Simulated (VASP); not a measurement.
## NiS (Millerite): the relaxed cell at several levels

Aim: relax NiS (Millerite) at several levels and hold each cell against experiment. The levels: PBEsol, LDA, PBE and r2SCAN. The start is a cell from a database of measured crystal structures.

Program: VASP 6.6.1. Level of theory: PBEsol, spin-polarised from a ferromagnetic start; plane waves and PAW (Ni, S), in the first sound run; inputs show where later runs differ. Results are calculated unless marked as measured.

The experiments to compare with:

For NiS, millerite (bulk crystal), “Electronic structure of Millerite NiS” (2002, arxiv:cond-mat/0207262) quotes earlier work: lattice constant a (a, hexagonal setting) 9.589 Å [Literature crystal structure quoted from ref. 5; measurement temperature not stated]; lattice constant c (c, hexagonal setting) 3.165 Å [Literature crystal structure quoted from ref. 5; measurement temperature not stated].

### 1. The structure

Before any relaxation, the start is as follows. The structure is trigonal, space group R3m (No. 160). Conventional cell: a = 9.619 Å, b = 9.619 Å, c = 3.150 Å, α = 90.00°, β = 90.00°, γ = 120.00°. Ni has 5 S at 2.26 to 2.38 Å nearest. S has 5 Ni at 2.26 to 2.38 Å nearest. Farther neighbours and most contacts between anions are not listed.

As a file:

```cif
data_structure
_symmetry_space_group_name_H-M 'R3m:H'
_symmetry_Int_Tables_number 160
_cell_length_a 9.6190
_cell_length_b 9.6190
_cell_length_c 3.1499
_cell_angle_alpha 90.000
_cell_angle_beta 90.000
_cell_angle_gamma 120.000
_cell_volume 252.40
loop_
_atom_site_label
_atom_site_type_symbol
_atom_site_symmetry_multiplicity
_atom_site_Wyckoff_symbol
_atom_site_fract_x
_atom_site_fract_y
_atom_site_fract_z
_atom_site_occupancy
Ni1 Ni 9 b 0.91219 0.08781 0.08800 1
S1 S 9 b 0.77907 0.22093 0.94973 1
```

### 2. Relaxation with PBEsol

Properties are meant for the cell that this level of theory prefers, so cell and atoms are relaxed first (ISIF = 3) until forces and stress are small; EDIFFG sets the threshold. PBEsol restores the gradient expansion of exchange and is tuned for the cells of solids.

File INCAR:

```
SYSTEM = NiS
PREC = Accurate
ENCUT = 520
EDIFF = 1E-06
NELM = 100
ISMEAR = -1
SIGMA = 0.05
LREAL = .FALSE.
ALGO = Normal
GGA = PS
NBANDS = 35
ISPIN = 2
MAGMOM = 1 1 1 0 0 0
LASPH = .TRUE.
LMAXMIX = 4
LORBIT = 11
LWAVE = .FALSE.
LCHARG = .FALSE.
KPAR = 2
IBRION = 2
NSW = 60
ISIF = 3
EDIFFG = -0.01
```

File POSCAR:

```
NiS
1.0
    0.0000000000      0.0000000001      3.1499000001
    0.0000000000     -5.5535322393      1.0499666667
    4.8095000000      2.7767661197      1.0499666667
Ni S
3 3
Direct
    0.2636200000      0.7365700000      0.7365700000
    0.0001900000      0.2634300000      0.0000000000
    0.0001900000      0.0000000000      0.2634300000
    0.3916000000      0.3372000000      0.3372000000
    0.7288000000      0.6628000000      0.0000000000
    0.7288000000      0.0000000000      0.6628000000
```

File KPOINTS:

```
Automatic mesh
0
Gamma
9 9 9
0 0 0
```

The projector-augmented-wave data sets are Ni and S (PBE family, release 64).

Launch:

```bash
mpirun -np 2 vasp_std
```

What it wrote:

```text
[banner, memory and clock lines left out]
running    2 mpi-ranks, on    1 nodes
 distrk:  each k-point on    1 cores,    2 groups
 distr:  one band on    1 cores,    1 groups

 POSCAR found type information on POSCAR NiS
 POSCAR found :  2 types and       6 ions
|                                                                             |
|               ----> ADVICE to this user running VASP <----                  |
|                                                                             |
|     You enforced a specific xc type in the INCAR file but a different       |
|     [... a line on the potential file left out ...]
|     I HOPE YOU KNOW WHAT YOU ARE DOING!                                     |
|                                                                             |

 LDA part: xc-table for (Slater+PW92), standard interpolation
 POSCAR, INCAR and KPOINTS ok, starting setup
 FFT: planning ... GRIDC
 FFT: planning ... GRID_SOFT
 FFT: planning ... GRID
 WAVECAR not read
 entering main loop
       N       E                     dE             d eps       ncg     rms          rms(c)
DAV:   1     0.369342905150E+03    0.36934E+03   -0.20918E+04 11900   0.158E+03
DAV:   2     0.362553284889E+01   -0.36572E+03   -0.34328E+03 11962   0.355E+02
DAV:   3    -0.364909256306E+02   -0.40116E+02   -0.38086E+02 13401   0.128E+02
DAV:   4    -0.382131698889E+02   -0.17222E+01   -0.17041E+01 14823   0.258E+01
DAV:   5    -0.382701038660E+02   -0.56934E-01   -0.56878E-01 14633   0.489E+00    0.254E+01
DAV:   6    -0.428027719262E+02   -0.45327E+01   -0.53368E+01 14443   0.120E+02    0.318E+01
DAV:   7    -0.340639603252E+02    0.87388E+01   -0.20288E+01 14049   0.905E+01    0.756E+00
DAV:   8    -0.342941935984E+02   -0.23023E+00   -0.29652E+00 15388   0.107E+01    0.300E+00
DAV:   9    -0.342374384403E+02    0.56755E-01   -0.14731E-01 16295   0.565E+00    0.940E-01
DAV:  10    -0.342368092438E+02    0.62920E-03   -0.19563E-02 15381   0.860E-01    0.523E-01
DAV:  11    -0.342360225025E+02    0.78674E-03   -0.23582E-03 16502   0.366E-01    0.185E-01
DAV:  12    -0.342359493565E+02    0.73146E-04   -0.52963E-04 18501   0.254E-01    0.553E-02
DAV:  13    -0.342359517290E+02   -0.23725E-05   -0.98433E-05 13993   0.889E-02    0.320E-02
DAV:  14    -0.342359513680E+02    0.36098E-06   -0.12268E-05 13684   0.207E-02    0.151E-02
DAV:  15    -0.342359512073E+02    0.16070E-06   -0.11293E-06  7966   0.100E-02
   1 F= -.34235951E+02 E0= -.34222307E+02  d E =-.342360E+02  mag=     0.0002
 curvature:   0.00 expect dE= 0.000E+00 dE for cont linesearch  0.000E+00
 trial: gam= 0.00000 g(F)=  0.504E-02 g(S)=  0.395E+00 ort = 0.000E+00 (trialstep = 0.100E+01)
 search vector abs. value=  0.400E+00
 bond charge predicted
       N       E                     dE             d eps       ncg     rms          rms(c)
DAV:   1    -0.406180618402E+02   -0.63821E+01   -0.65792E+01 13475   0.101E+02    0.228E+01
DAV:   2    -0.426325624812E+02   -0.20145E+01   -0.54257E+01 14260   0.131E+02    0.246E+01
DAV:   3    -0.343006247872E+02    0.83319E+01   -0.19792E+01 13800   0.946E+01    0.452E+00
DAV:   4    -0.343714789336E+02   -0.70854E-01   -0.34069E+00 12443   0.807E+00    0.338E+00
DAV:   5    -0.342879876799E+02    0.83491E-01   -0.12105E-01 16216   0.588E+00    0.201E+00
DAV:   6    -0.342790856838E+02    0.89020E-02   -0.45087E-02 18229   0.165E+00    0.575E-01
DAV:   7    -0.342762968592E+02    0.27888E-02   -0.65103E-03 14211   0.634E-01    0.236E-01
DAV:   8    -0.342761073098E+02    0.18955E-03   -0.73246E-04 14295   0.269E-01    0.191E-01
DAV:   9    -0.342760875484E+02    0.19761E-04   -0.59411E-05 14612   0.471E-02    0.164E-01
DAV:  10    -0.342759390326E+02    0.14852E-03   -0.23670E-04 18149   0.150E-01    0.567E-02
DAV:  11    -0.342759437617E+02   -0.47291E-05   -0.61514E-05 13429   0.460E-02    0.500E-02
DAV:  12    -0.342759423996E+02    0.13621E-05   -0.21092E-06  9859   0.226E-02    0.206E-02
DAV:  13    -0.342759420434E+02    0.35623E-06   -0.12252E-06  7406   0.157E-02
   2 F= -.34275942E+02 E0= -.34264758E+02  d E =-.399908E-01  mag=     0.0000
[... from here on, the cycles between the ionic steps are left out ...]
   3 F= -.34353570E+02 E0= -.34341332E+02  d E =-.117618E+00  mag=    -0.0000
   4 F= -.34353552E+02 E0= -.34341341E+02  d E =-.117600E+00  mag=     0.0000
   5 F= -.34361265E+02 E0= -.34349028E+02  d E =-.771367E-02  mag=     0.0000
   6 F= -.34361482E+02 E0= -.34349238E+02  d E =-.793007E-02  mag=    -0.0000
   7 F= -.34361730E+02 E0= -.34349426E+02  d E =-.248252E-03  mag=     0.0000
   8 F= -.34361727E+02 E0= -.34349408E+02  d E =-.245421E-03  mag=    -0.0000
   9 F= -.34361729E+02 E0= -.34349411E+02  d E =-.247165E-03  mag=     0.0000
  10 F= -.34361732E+02 E0= -.34349421E+02  d E =-.250169E-03  mag=    -0.0000
  11 F= -.34361731E+02 E0= -.34349424E+02  d E =-.249816E-03  mag=    -0.0000
  12 F= -.34361733E+02 E0= -.34349423E+02  d E =-.251026E-03  mag=    -0.0000
  13 F= -.34361528E+02 E0= -.34349288E+02  d E =0.204481E-03  mag=    -0.0000
 trial-energy change:    0.000204  1 .order    0.000062   -0.000427    0.000551
 step:   0.2049(harm=  0.3366)  dis= 0.00010  next Energy=   -34.361787 (dE=-0.541E-04)
 bond charge predicted
       N       E                     dE             d eps       ncg     rms          rms(c)
DAV:   1    -0.343643381819E+02   -0.28095E-02   -0.28179E-02 12984   0.213E+00    0.450E-01
DAV:   2    -0.343655008691E+02   -0.11627E-02   -0.23451E-02 13959   0.293E+00    0.486E-01
DAV:   3    -0.343618514550E+02    0.36494E-02   -0.76973E-03 14240   0.182E+00    0.997E-02
DAV:   4    -0.343617594949E+02    0.91960E-04   -0.67710E-04 12853   0.137E-01    0.485E-02
DAV:   5    -0.343617441799E+02    0.15315E-04   -0.26752E-05 18108   0.621E-02    0.287E-02
DAV:   6    -0.343617406777E+02    0.35022E-05   -0.10653E-05 13369   0.208E-02    0.152E-02
DAV:   7    -0.343617395043E+02    0.11734E-05   -0.52206E-07  6628   0.125E-02    0.772E-03
DAV:   8    -0.343617391717E+02    0.33260E-06   -0.46435E-07  6382   0.100E-02
  14 F= -.34361739E+02 E0= -.34349449E+02  d E =-.646705E-05  mag=    -0.0000
 curvature:  -0.15 expect dE=-0.453E-05 dE for cont linesearch -0.176E-05
 trial: gam= 0.00000 g(F)=  0.117E-04 g(S)=  0.180E-04 ort =-0.800E-04 (trialstep = 0.657E+00)
 search vector abs. value=  0.296E-04
 reached required accuracy - stopping structural energy minimisation
```

The job ended after 16 min (2 MPI ranks of AMD EPYC 9R45, shared host; peak memory 0.9 GiB; 31 min of CPU time).

Lines that name or quote the potential files are left out of all logs, and their timing lines are given in words.

Parts of OUTCAR (step 2):

```text
ion  position               nearest neighbor table
   1  0.264  0.737  0.737-   4 2.26   5 2.26   6 2.26   6 2.38   5 2.38   2 2.53   3 2.53
   2  0.000  0.263  0.000-   5 2.26   6 2.26   4 2.26   4 2.38   6 2.38   1 2.53   3 2.53
   3  0.000  0.000  0.263-   6 2.26   5 2.26   4 2.26   4 2.38   5 2.38   2 2.53   1 2.53
   4  0.392  0.337  0.337-   1 2.26   2 2.26   3 2.26   3 2.38   2 2.38
   5  0.729  0.663  0.000-   2 2.26   1 2.26   3 2.26   1 2.38   3 2.38
   6  0.729  0.000  0.663-   3 2.26   2 2.26   1 2.26   1 2.38   2 2.38

  LATTYP: Found a trigonal (rhomboedric) cell.
 ALAT       =     5.6519156341
 COS(alpha) =    -0.4482332451

 Subroutine GETGRP returns: Found  6 space group operations
 (whereof  6 operations were pure point group operations)

The static configuration has the point symmetry C_3v.

 Found     85 irreducible k-points:

   k-points           NKPTS =     85   k-points in BZ     NKDIM =     85   number of bands    NBANDS=     35

   dimension x,y,z NGX =    24 NGY =   42 NGZ =   42
   dimension x,y,z NGXF=    48 NGYF=   84 NGZF=   84

   ENCUT  =  520.0 eV  38.22 Ry    6.18 a.u.   5.86 10.51 10.51*2*pi/ulx,y,z

   NELECT =      48.0000    total number of electrons

 k-points in reciprocal lattice and weights: Automatic mesh
   0.00000000  0.00000000  0.00000000       0.001
   0.11111111 -0.00000000  0.00000000       0.008
   0.22222222  0.00000000  0.00000000       0.008
   0.33333333  0.00000000  0.00000000       0.008
   0.44444444  0.00000000  0.00000000       0.008
   0.00000000  0.11111111 -0.00000000       0.008
   0.22222222  0.11111111  0.00000000       0.008
   0.33333333  0.11111111  0.00000000       0.016
   0.44444444  0.11111111 -0.00000000       0.016
[...]
0.33333333  0.44444444  0.44444444       0.003
   0.44444444  0.44444444  0.44444444       0.008

 average (electrostatic) potential at core
       1 -82.9117       2 -82.9117       3 -82.9117       4 -83.9609       5 -83.9609
       6 -83.9609

 E-fermi :   8.7509

 spin component 1
 k-point     1 :       0.0000    0.0000    0.0000
  band No.  band energies     occupation
    ...
     19       6.8030      1.00000
     20       7.0902      1.00000
     21       7.0902      1.00000
     22       7.7313      1.00000
     23       8.5701      0.97381
     24       9.5506      0.00000
     25       9.5506      0.00000
     26       9.7707      0.00000
     27       9.7707      0.00000
     28      13.0839      0.00000
    ...

 k-point     2 :       0.1111   -0.0000    0.0000
  band No.  band energies     occupation
    ...
     19       6.7577      1.00000
     20       7.0865      1.00000
     21       7.1244      1.00000
     22       7.8126      1.00000
     23       8.1745      0.99999
     24       8.8350      0.15671
     25       8.8672      0.08894
     26       9.9367      0.00000
     27       9.9755      0.00000
     28      13.8464      0.00000
    ...

 k-point     3 :       0.2222    0.0000    0.0000
  band No.  band energies     occupation
    ...
     21       7.2145      1.00000
     22       7.6433      1.00000
     23       7.9616      1.00000
     24       8.1716      0.99999
     25       8.1849      0.99999
     26       9.8793      0.00000
     27       9.9959      0.00000
     28      13.8583      0.00000
     29      14.7230      0.00000
     30      14.9022      0.00000
    ...

 k-point     4 :       0.3333    0.0000    0.0000
  band No.  band energies     occupation
    ...
     21       7.2208      1.00000
     22       7.3353      1.00000
     23       7.5794      1.00000
     24       8.0401      1.00000
     25       8.6856      0.78675
     26       9.6226      0.00000
     27       9.7846      0.00000
     28      12.4999      0.00000
     29      13.4583      0.00000
     30      14.3380      0.00000
    ...

 k-point     5 :       0.4444    0.0000    0.0000
  band No.  band energies     occupation
    ...
     20       7.1048      1.00000
     21       7.2029      1.00000
     22       7.3170      1.00000
     23       7.5044      1.00000
     24       7.7592      1.00000
     25       9.2486      0.00005
     26       9.4334      0.00000
     27       9.6702      0.00000
     28      11.8566      0.00000
     29      12.7503      0.00000
    ...

 k-point     6 :       0.0000    0.1111   -0.0000
  band No.  band energies     occupation
    ...
     19       6.8201      1.00000
     20       7.0761      1.00000
     21       7.1163      1.00000
     22       7.7093      1.00000
     23       8.4308      0.99834
     24       9.4419      0.00000
     25       9.5321      0.00000
     26       9.7805      0.00000
     27       9.8041      0.00000
     28      13.3286      0.00000
    ...

  Total        0.0230642      0.0230642      0.0342500      0.0000000      0.0000000     -0.0000000
  in kB        0.4668031      0.4668031      0.6931943      0.0000000      0.0000000     -0.0000000
  external PRESSURE =       0.5422668 kB  Pullay stress =       0.0000000 kB

  energy-cutoff  :      520.00
  volume of cell :       79.16
      direct lattice vectors                 reciprocal lattice vectors
     0.000000000  0.000000000  3.092596430    -0.106196056  0.061312322  0.323352892
    -0.000000000 -5.436645099  1.030865477     0.106196056 -0.183936965  0.000000000
     4.708272767  2.718322549  1.030865477     0.212392113 -0.000000000 -0.000000000

 POSITION                                       TOTAL-FORCE (eV/Angst)
 -----------------------------------------------------------------------------------
      3.46292     -1.99932      2.34438         0.003196     -0.001845      0.002560
     -0.00000     -1.43801      0.28265        -0.000000      0.003690      0.002560
      1.24535      0.71901      0.28265        -0.003196     -0.001845      0.002560
      1.58744     -0.91651      1.89577        -0.006355      0.003669     -0.002560
     -0.00000     -3.60363      2.92664        -0.000000     -0.007338     -0.002560
      3.12084      1.80182      2.92664         0.006355      0.003669     -0.002560
 -----------------------------------------------------------------------------------
    total drift:                               -0.000001      0.000000     -0.000160

  FREE ENERGIE OF THE ION-ELECTRON SYSTEM (eV)
  ---------------------------------------------------
  free  energy   TOTEN  =       -34.3617391717 eV

  energy  without entropy=      -34.3371579861  energy(sigma->0) =      -34.34944858

 reached required accuracy - stopping structural energy minimisation

 total charge
# of ion       s       p       d       tot
------------------------------------------
    1        0.452   0.596   8.433   9.481
    2        0.452   0.596   8.433   9.481
    3        0.452   0.596   8.433   9.481
    4        1.339   2.296   0.000   3.635
    5        1.339   2.296   0.000   3.635
    6        1.339   2.296   0.000   3.635
--------------------------------------------------
tot          5.371   8.676  25.300  39.348

 magnetization (x)
# of ion       s       p       d       tot
------------------------------------------
    1       -0.000  -0.000   0.000  -0.000
    2       -0.000  -0.000   0.000  -0.000
    3       -0.000  -0.000   0.000  -0.000
    4        0.000   0.000   0.000   0.000
    5        0.000   0.000   0.000   0.000
    6        0.000   0.000   0.000   0.000
--------------------------------------------------
tot          0.000  -0.000   0.000   0.000

[... 1 further part left out ...]
```

CONTCAR:

```
NiS
   1.00000000000000
     0.0000000000000000    0.0000000000960792    3.0925964296120370
    -0.0000000000000000   -5.4366450988530310    1.0308654765405574
     4.7082727669959823    2.7183225494745553    1.0308654765357395
  Ni              S
     3     3
Direct
     0.2677320968591620    0.7354966194282566    0.7354966194282566
     0.0032287162874181    0.2645033805717432    0.0000000000000000
     0.0032287162874187    0.0000000000000000    0.2645033805717433
     0.3882309302677973    0.3371588398813070    0.3371588398813070
     0.7253897701491060    0.6628411601186932    0.0000000000000000
     0.7253897701491042    0.0000000000000000    0.6628411601186932
```

The moments of the start collapse, so the state is non-magnetic; other starts or orders were not tried. The PAW data sets were made with PBE, which is usual practice but a small mismatch for other functionals. The run keeps the 6 symmetry operations of its start, so it cannot find a distortion of lower symmetry.

The steps of the relaxation:

```tsv
step	energy less that of the first step (eV)	largest force (eV/Å)	pressure (GPa)	volume (Å³)
1	0.0000	0.1790	-7.71	84.13
2	-0.0400	0.5040	7.38	76.18
3	-0.1176	0.2282	-0.14	79.58
4	-0.1176	0.2342	-0.12	79.50
5	-0.1253	0.0498	0.19	79.16
6	-0.1255	0.0335	0.15	79.08
7	-0.1258	0.0128	0.01	79.21
8	-0.1258	0.0105	-0.04	79.24
9	-0.1258	0.0107	-0.10	79.24
10	-0.1258	0.0119	-0.12	79.22
11	-0.1258	0.0125	-0.07	79.22
12	-0.1258	0.0113	-0.30	79.22
13	-0.1256	0.0112	0.40	79.00
14	-0.1258	0.0078	0.05	79.16
```

```tsv
conventional cell, symmetrised	before	after	change
a (Å)	9.619	9.417	-2.1 %
b (Å)	9.619	9.417	-2.1 %
c (Å)	3.150	3.093	-1.8 %
volume (Å³/atom)	14.02	13.19	-5.9 %
```

The atoms that moved most (Å, as changes of fractional coordinates times the final cell):

```tsv
atom	dx	dy	dz	length
Ni3	0.005	0.003	0.011	0.012
Ni2	0.000	-0.006	0.011	0.012
Ni1	-0.005	0.003	0.011	0.012
S4	0.000	0.000	-0.011	0.011
S6	0.000	0.000	-0.011	0.011
S5	0.000	0.000	-0.011	0.011
```

The relaxed structure:

```
Ni S
1.0
     0.00000    0.00000    3.09260
     0.00000   -5.43665    1.03087
     4.70827    2.71832    1.03087
Ni S
3 3
Direct
  0.26773 0.73550 0.73550
  0.00323 0.26450 0.00000
  0.00323 0.00000 0.26450
  0.38823 0.33716 0.33716
  0.72539 0.66284 0.00000
  0.72539 0.00000 0.66284
```

This step gave:

```yaml
electrons: 48
bands: 35
irreducible_k_points: 85
symmetry_operations: 6
free_energy_toten: -34.36 eV
energy_at_zero_smearing: -34.35 eV
fermi_energy: 8.751 eV
pressure: 0.05423 GPa
metallic: yes
scf_cycles_over_all_ionic_steps: 100
```

The spin moment in the PAW sphere vanishes on all atoms.

It ends with a largest force of 0.008 eV/Å and a pressure of 0.05 GPa. The volume lies -5.9 % from that of the database's start, which holds the thermal and zero-point expansion of its experiment. The conventional cell has a = 9.417 and c = 3.093 Å.

(Part 1 of 3 ends here.)

[Lines on the potential files, build, host, timing and source positions are cut from VASP's logs without a mark.]

[Logs are printed without paths, hosts, clocks, repeated set-up lines and the standing remarks that a program may print on its own settings, such as how far it seeks lower states.]

[Hosts, paths, dates, database ids (printed as entryN), source tags and the programs' standing remarks are cut or masked in the printed files.]

[A measured line is paired with the nearest computed mode of its activity, which favours agreement.]

[In band tables of VASP the shares of atoms and orbitals are scaled to a sum of 1 inside the atoms' spheres.]
